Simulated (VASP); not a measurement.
# Be3N2 (R3m) in VASP: a series of runs

The runs below take Be3N2 through relaxation of cell and atoms, single point, relaxation of shape and atoms at fixed volume, with PBEsol.

Program: VASP 6.6.1. These are calculated values, not measurements. Logs are shortened: lines on timing, memory, paths and dates and some standing lists are left out, and cuts for length are marked.

### Step 1. The cell of the first run

It takes space group R3m (No. 160, trigonal). Conventional cell: a = 2.805 Å, b = 2.805 Å, c = 14.362 Å, α = 90.00°, β = 90.00°, γ = 120.00°. Be (site symmetry 3m) has 4 N at 1.63 to 2.15 Å and 3 Be at 2.19 Å within 2.2 Å. Be (site symmetry 3m) has 4 N at 1.63 to 1.82 Å and 3 Be at 2.21 Å within 2.3 Å. Within 2.3 Å of Be (site symmetry 3m) lie 4 N at 1.66 to 1.75 Å and 6 Be at 2.19 to 2.21 Å. Within 2.2 Å of N (site symmetry 3m) lie 5 Be at 1.63 to 1.66 Å. N (site symmetry 3m) has 7 Be at 1.75 to 2.15 Å within 2.3 Å.

### Step 2. Relaxation of cell and atoms, PBEsol, target pressure 25 GPa, at which the enthalpy is minimised

INCAR

```
PREC     = Accurate       # precision mode
ENCUT    = 600            # plane-wave cutoff, eV
EDIFF    = 1E-7           # SCF threshold, eV
ISMEAR   = 0              # smearing method
SIGMA    = 0.01           # smearing width, eV
LREAL    = F              # projectors in reciprocal space
LASPH    = T              # aspherical terms in the spheres
NELM     = 100            # most SCF steps
ALGO     = Normal         # electronic algorithm
ISIF     = 3              # what is computed and relaxed
LWAVE    = F              # write WAVECAR
LCHARG   = F              # write CHGCAR
GGA      = PS             # functional
IBRION   = 2              # ionic algorithm
NSW      = 80             # ionic steps
EDIFFG   = -0.001         # ionic threshold
PSTRESS  = 250.0
```

KPOINTS

```
regular mesh
0
Gamma
  9 9 9
```

POSCAR

```
Be3N2
1.0
    1.4024464416      0.8097028306      4.7872651421
   -1.4024464416      0.8097028306      4.7872651421
    0.0000000000     -1.6194056612      4.7872651421
Be N
3 2
Direct
    0.8584646146      0.8584646146      0.8584646146
    0.3178881823      0.3178881823      0.3178881823
    0.0888532628      0.0888532628      0.0888532628
    0.2043310780      0.2043310780      0.2043310780
    0.7085628622      0.7085628622      0.7085628622
```

Potentials or basis: VASP PAW PBE potentials, release 64 (Be, N).

Started as:

```bash
$ cat potpaw_PBE.64/Be/POTCAR potpaw_PBE.64/N/POTCAR > POTCAR
$ mpirun -np 1 vasp_std > vasp.out
```

OUTCAR:

```text
PREC = Accurate
   ENCUT = 600
   EDIFF = 1E-7
   ISMEAR = 0
   LREAL = F
   LASPH = T
   NELM = 100
   ISIF = 3
   GGA = PS
   IBRION = 2
   NSW = 80
   EDIFFG = -0.001
   PSTRESS = 250.0

 ion  position               nearest neighbor table
   1  0.858  0.858  0.858-   4 1.63   4 1.63   4 1.63   3 2.19   3 2.19   3 2.19
   2  0.318  0.318  0.318-   4 1.63   5 1.82   5 1.82   5 1.82   3 2.21   3 2.21   3 2.21
   3  0.089  0.089  0.089-   4 1.66   5 1.75   5 1.75   5 1.75   1 2.19   1 2.19   1 2.19   2 2.21
                             2 2.21   2 2.21
   4  0.204  0.204  0.204-   1 1.63   1 1.63   1 1.63   2 1.63   3 1.66
   5  0.709  0.709  0.709-   3 1.75   3 1.75   3 1.75   2 1.82   2 1.82   2 1.82

  LATTYP: Found a trigonal (rhomboedric) cell.
 ALAT       =     5.0537493246
 COS(alpha) =     0.8459806902

  Lattice vectors:

 A1 = (   1.4024464416,   0.8097028306,   4.7872651421)
 A2 = (  -1.4024464416,   0.8097028306,   4.7872651421)
 A3 = (   0.0000000000,  -1.6194056612,   4.7872651421)

Analysis of symmetry for initial positions (statically):
=====================================================================
 Subroutine PRICEL returns:
 Original cell was already a primitive cell.

 Routine SETGRP: Setting up the symmetry group for a
 trigonal (rhombohedral) supercell.

 Subroutine GETGRP returns: Found  6 space group operations
 (whereof  6 operations were pure point group operations)
 out of a pool of 12 trial point group operations.

The static configuration has the point symmetry C_3v.

Analysis of symmetry for dynamics (positions and initial velocities):
=====================================================================
 Subroutine PRICEL returns:
 Original cell was already a primitive cell.

 Routine SETGRP: Setting up the symmetry group for a
 trigonal (rhombohedral) supercell.

 Subroutine GETGRP returns: Found  6 space group operations
 (whereof  6 operations were pure point group operations)
 out of a pool of 12 trial point group operations.

The dynamic configuration has the point symmetry C_3v.

 Subroutine INISYM returns: Found  6 space group operations
 (whereof  6 operations are pure point group operations),
 and found     1 'primitive' translations

----------------------------------------------------------------------------------------

                                     Primitive cell

  volume of cell :      32.6175

  direct lattice vectors                    reciprocal lattice vectors
     1.402446442  0.809702831  4.787265142     0.356519854  0.205836833  0.069629177
    -1.402446442  0.809702831  4.787265142    -0.356519854  0.205836833  0.069629177
     0.000000000 -1.619405661  4.787265142     0.000000000 -0.411673667  0.069629177

  length of vectors
     5.053749325  5.053749325  5.053749325     0.417520575  0.417520575  0.417520575

  position of ions in fractional coordinates (direct lattice)
     0.858464615  0.858464615  0.858464615
     0.317888182  0.317888182  0.317888182
     0.088853263  0.088853263  0.088853263
     0.204331078  0.204331078  0.204331078
     0.708562862  0.708562862  0.708562862

  ion indices of the primitive-cell ions
   primitive index   ion index
                 1           1
                 2           2
                 3           3
                 4           4
                 5           5

----------------------------------------------------------------------------------------

 KPOINTS: regular mesh

Automatic generation of k-mesh.
 Grid dimensions read from file:
 generate k-points for:    9    9    9

 Generating k-lattice:

  Cartesian coordinates                     Fractional coordinates (reciprocal lattice)
     0.039613317  0.022870759  0.007736575     0.111111111 -0.000000000  0.000000000
    -0.039613317  0.022870759  0.007736575    -0.000000000  0.111111111  0.000000000
     0.000000000 -0.045741519  0.007736575     0.000000000  0.000000000  0.111111111

  Length of vectors
     0.046391175  0.046391175  0.046391175

  Shift w.r.t. Gamma in fractional coordinates (k-lattice)
     0.000000000  0.000000000  0.000000000

 Subroutine IBZKPT returns following result:
 ===========================================

 Found     85 irreducible k-points:

 Following reciprocal coordinates:
            Coordinates               Weight
  0.000000  0.000000  0.000000      1.000000
  0.111111  0.000000  0.000000      6.000000
  0.222222  0.000000  0.000000      6.000000
  0.333333  0.000000  0.000000      6.000000
  0.444444  0.000000  0.000000      6.000000
  0.111111  0.111111 -0.000000      6.000000
[... 16 lines left out ...]
 -0.333333  0.333333  0.000000      6.000000
  0.444444  0.444444  0.000000      6.000000
 [... further k-points ...]
   k-points           NKPTS =     85   k-points in BZ     NKDIM =     85   number of bands    NBANDS=     12
   number of dos      NEDOS =    301   number of ions     NIONS =      5
   total plane-waves  NPLWV =  64000
   dimension x,y,z NGX =    40 NGY =   40 NGZ =   40
   dimension x,y,z NGXF=    80 NGYF=   80 NGZF=   80
   ions per type =               3   2
   NGX,Y,Z   is equivalent  to a cutoff of  13.16, 13.16, 13.16 a.u.
   NGXF,Y,Z  is equivalent  to a cutoff of  26.32, 26.32, 26.32 a.u.
 SYSTEM =  unknown system
   PREC   = accura    normal or accurate (medium, high low for compatibility)
   ISTART =      0    job   : 0-new  1-cont  2-samecut
   ICHARG =      2    charge: 1-file 2-atom 10-const
   ISPIN  =      1    spin polarized calculation?
   LNONCOLLINEAR =      F non collinear calculations
   LSORBIT =      F    spin-orbit coupling
   LASPH  =      T    aspherical Exc in radial PAW
   ENCUT  =  600.0 eV  44.10 Ry    6.64 a.u.  10.09 10.09 10.09*2*pi/ulx,y,z
   NELM   =    100;   NELMIN=  2; NELMDL= -5     # of ELM steps
   EDIFF  = 0.1E-06   stopping-criterion for ELM
   LREAL  =      F    real-space projection
   EDIFFG = -.1E-02   stopping-criterion for IOM
   NSW    =     80    number of steps for IOM
   IBRION =      2    ionic relax: 0-MD 1-quasi-New 2-CG
   NFREE  =      1    steps in history (QN), initial steepest desc. (CG)
   ISIF   =      3    stress and relaxation
   ISYM   =      2    0-nonsym 1-usesym 2-fastsym
   POTIM  = 0.5000    time-step for ionic-motion
   TEBEG  =    0.0;   TEEND  =   0.0 temperature during run
   PSTRESS=  250.0 pullay stress
   NELECT =      16.0000    total number of electrons
   NUPDOWN=      -1.0000    fix difference up-down
   EMIN   =  10.00;   EMAX   =-10.00  energy-range for DOS
   EFERMI =   0.00;   METHOD = LEGACY
   ISMEAR =     0;   SIGMA  =   0.01  broadening in eV -4-tet -1-fermi 0-gaus
   EFERMI_NEDOS =   21; number of points for ismear=-14 and -15
   IALGO  =     38    algorithm
   IMIX   =      4    mixing-type and parameters
     AMIX     =   0.40;   BMIX     =  1.00
     AMIX_MAG =   1.60;   BMIX_MAG =  1.00
  volume/ion in A,a.u.               =       6.52        44.02
  Fermi-wavevector in a.u.,A,eV,Ry     =   1.291114  2.439852 22.680578  1.666975
  Thomas-Fermi vector in A             =   2.422904
   LORBIT       =      0    0 simple, 1 ext, 2 COOP (PROOUT), +10 PAW based schemes
   GGA     = PS    functional components
   LHFCALC =     F    Hartree Fock is set to
   AEXX    =    0.0000 exact exchange contribution
   IVDW    =     0    specifies the selected vdW correction
   LEPSILON=     F    determine dielectric tensor
   LRPA    =     F    only Hartree local field effects (RPA)
 conjugate gradient relaxation of ions
 non-spin polarized calculation
 Gauss-broadening in eV      SIGMA  =   0.01
  energy-cutoff  :      600.00
  volume of cell :       32.62
 maximum number of plane-waves:      1114
   NGX = 21   NGY = 21   NGZ = 21

--------------------------------------- Ionic step        1  -------------------------------------------

 number of electron      15.9999999 magnetization

 Free energy of the ion-electron system (eV)
  ---------------------------------------------------
  ext. energy  EPLUGINS =         0.00000000
  ---------------------------------------------------
  free energy    TOTEN  =       -34.67479485 eV

  energy without entropy =      -34.67479485  energy(sigma->0) =      -34.67479485

------------------------ aborting loop because EDIFF is reached ----------------------------------------

  FORCE on cell =-STRESS in cart. coord.  units (eV):
  Direction    XX          YY          ZZ          XY          YZ          ZX
  --------------------------------------------------------------------------------------
  -------------------------------------------------------------------------------------
  Total        1.7401536      1.7401536      1.7213349     -0.0000000      0.0000000      0.0000000
  in kB       85.4766488     85.4766488     84.5522700     -0.0000000      0.0000000      0.0000000
  external PRESSURE =    -164.8314775 kB  Pullay stress =     250.0000000 kB
[... 106 lines left out ...]
  energy  without entropy=      -34.4814954764  energy(sigma->0) =      -34.48149548

  enthalpy is  TOTEN    =       -29.6871146374 eV   P V=        4.7943808389

[... ionic steps 4 to 10 ...]

--------------------------------------- Ionic step       11  -------------------------------------------

 number of electron      16.0000001 magnetization

------------------------ aborting loop because EDIFF is reached ----------------------------------------
[... 77 lines left out ...]
--------------------------------------- Ionic step       13  -------------------------------------------

 number of electron      16.0000001 magnetization

 Free energy of the ion-electron system (eV)
  ---------------------------------------------------
  ext. energy  EPLUGINS =         0.00000000
  ---------------------------------------------------
  free energy    TOTEN  =       -34.47837727 eV

  energy without entropy =      -34.47837727  energy(sigma->0) =      -34.47837727

 E-fermi :   7.0206     XC(G=0): -11.9679

 val. band max:        6.9183053975   @ k =   0.0000   0.0000   0.0000
 cond. band min:       9.8300433430   @ k =  -0.4444  -0.4444   0.1111
 fundamental gap:      2.9117379455
 Fermi energy:         7.0205836066

 k-point     1 :       0.0000    0.0000    0.0000
  band No.  band energies     occupation
      1     -10.3390      2.00000
      2      -7.7441      2.00000
      3      -1.4130      2.00000
      4       5.4671      2.00000
      5       5.4671      2.00000
      6       6.4375      2.00000
      7       6.9183      2.00000
      8       6.9183      2.00000
      9      13.9928      0.00000
     10      15.3012      0.00000
     11      15.3745      0.00000
     12      15.3745      0.00000
[... 331 lines left out ...]
 k-point    24 :       0.4444    0.4444    0.0000
  band No.  band energies     occupation
      1      -7.8644      2.00000
      2      -6.8845      2.00000
      3      -1.2846      2.00000
      4       0.8432      2.00000
      5       2.9168      2.00000
      6       2.9771      2.00000
      7       5.4874      2.00000
      8       5.7207      2.00000
      9       9.9249      0.00000
     10      14.9947      0.00000
     11      16.7025      0.00000
     12      16.8750      0.00000

 [... further k-points ...]

------------------------ aborting loop because EDIFF is reached ----------------------------------------

  FORCE on cell =-STRESS in cart. coord.  units (eV):
  Direction    XX          YY          ZZ          XY          YZ          ZX
  --------------------------------------------------------------------------------------
  -------------------------------------------------------------------------------------
  Total        4.7868825      4.7868825      4.7849180      0.0000000      0.0000000      0.0000000
  in kB      249.8576604    249.8576605    249.7551209      0.0000000      0.0000000      0.0000000
  external PRESSURE =      -0.1765194 kB  Pullay stress =     250.0000000 kB
[... 24 lines left out ...]
  energy  without entropy=      -34.4783772666  energy(sigma->0) =      -34.47837727

  enthalpy is  TOTEN    =       -29.6887677361 eV   P V=        4.7896095305

 reached required accuracy - stopping structural energy minimisation
```

Run time: 4.3 min. Hardware: 1 thread of Intel Xeon 6975P-C (Granite Rapids), shared host; peak memory 0.26 GiB.

What came out:

| Quantity | Value |
| --- | --- |
| Free energy | -34.4784 eV |
| Relaxed volume | 6.14 Å³/atom |
| Relaxed cell | a = 4.939 Å, b = 4.939 Å, c = 4.939 Å, α = 32.37°, β = 32.37°, γ = 32.37° |
| Space group after relaxing (to 0.1 Å) | R3m (No. 160) |
| Energy change on relaxing (the run minimises the enthalpy) | +39.3 meV/atom |
| Ionic steps | 13 |
| Pressure after relaxing | 25.0 GPa |
| Band gap on the k mesh | 2.91 eV (least direct gap 4.20 eV) |

Step by step:
```csv
step,energy change (eV),largest force (eV/Å),pressure (GPa),volume (Å³)
1,0.0000,0.0135,8.52,32.62
2,0.4214,0.2389,37.61,29.55
3,0.1933,0.1390,24.97,30.73
4,0.1991,0.1420,25.34,30.69
5,0.2020,0.0765,25.35,30.66
6,0.2014,0.0478,25.34,30.67
7,0.1935,0.0327,24.82,30.71
8,0.1936,0.0327,24.82,30.71
9,0.1956,0.0239,24.95,30.70
10,0.1971,0.0249,25.04,30.69
11,0.1972,0.0130,25.02,30.69
12,0.1971,0.0067,25.03,30.69
13,0.1964,0.0008,24.98,30.70
```

Final structure:
```yaml
crystal:
  lattice:
    - [1.37657, 0.79476, 4.67612]
    - [-1.37657, 0.79476, 4.67612]
    - [0.00000, -1.58952, 4.67612]
  atoms:
    - { symbol: Be, position: [0.85765, 0.85765, 0.85765] }
    - { symbol: Be, position: [0.31835, 0.31835, 0.31835] }
    - { symbol: Be, position: [0.08875, 0.08875, 0.08875] }
    - { symbol: N, position: [0.20464, 0.20464, 0.20464] }
    - { symbol: N, position: [0.70872, 0.70872, 0.70872] }
```

Levels at points of the mesh, in eV from the valence-band top:
```csv
k point,band 6,band 7,band 8,band 9,band 10,band 11
"(0.00, 0.00, 0.00)",-0.48,0.00,0.00,7.07,8.38,8.46
```

Caveat: the cell is relaxed towards a set pressure, so the run minimises the enthalpy, not the energy; the PAW data sets were made with another functional, which shifts forces and pressure a little; an odd mesh through Γ misses points on the zone boundary, where band edges can lie.

(Continued in part 2 of 2.)
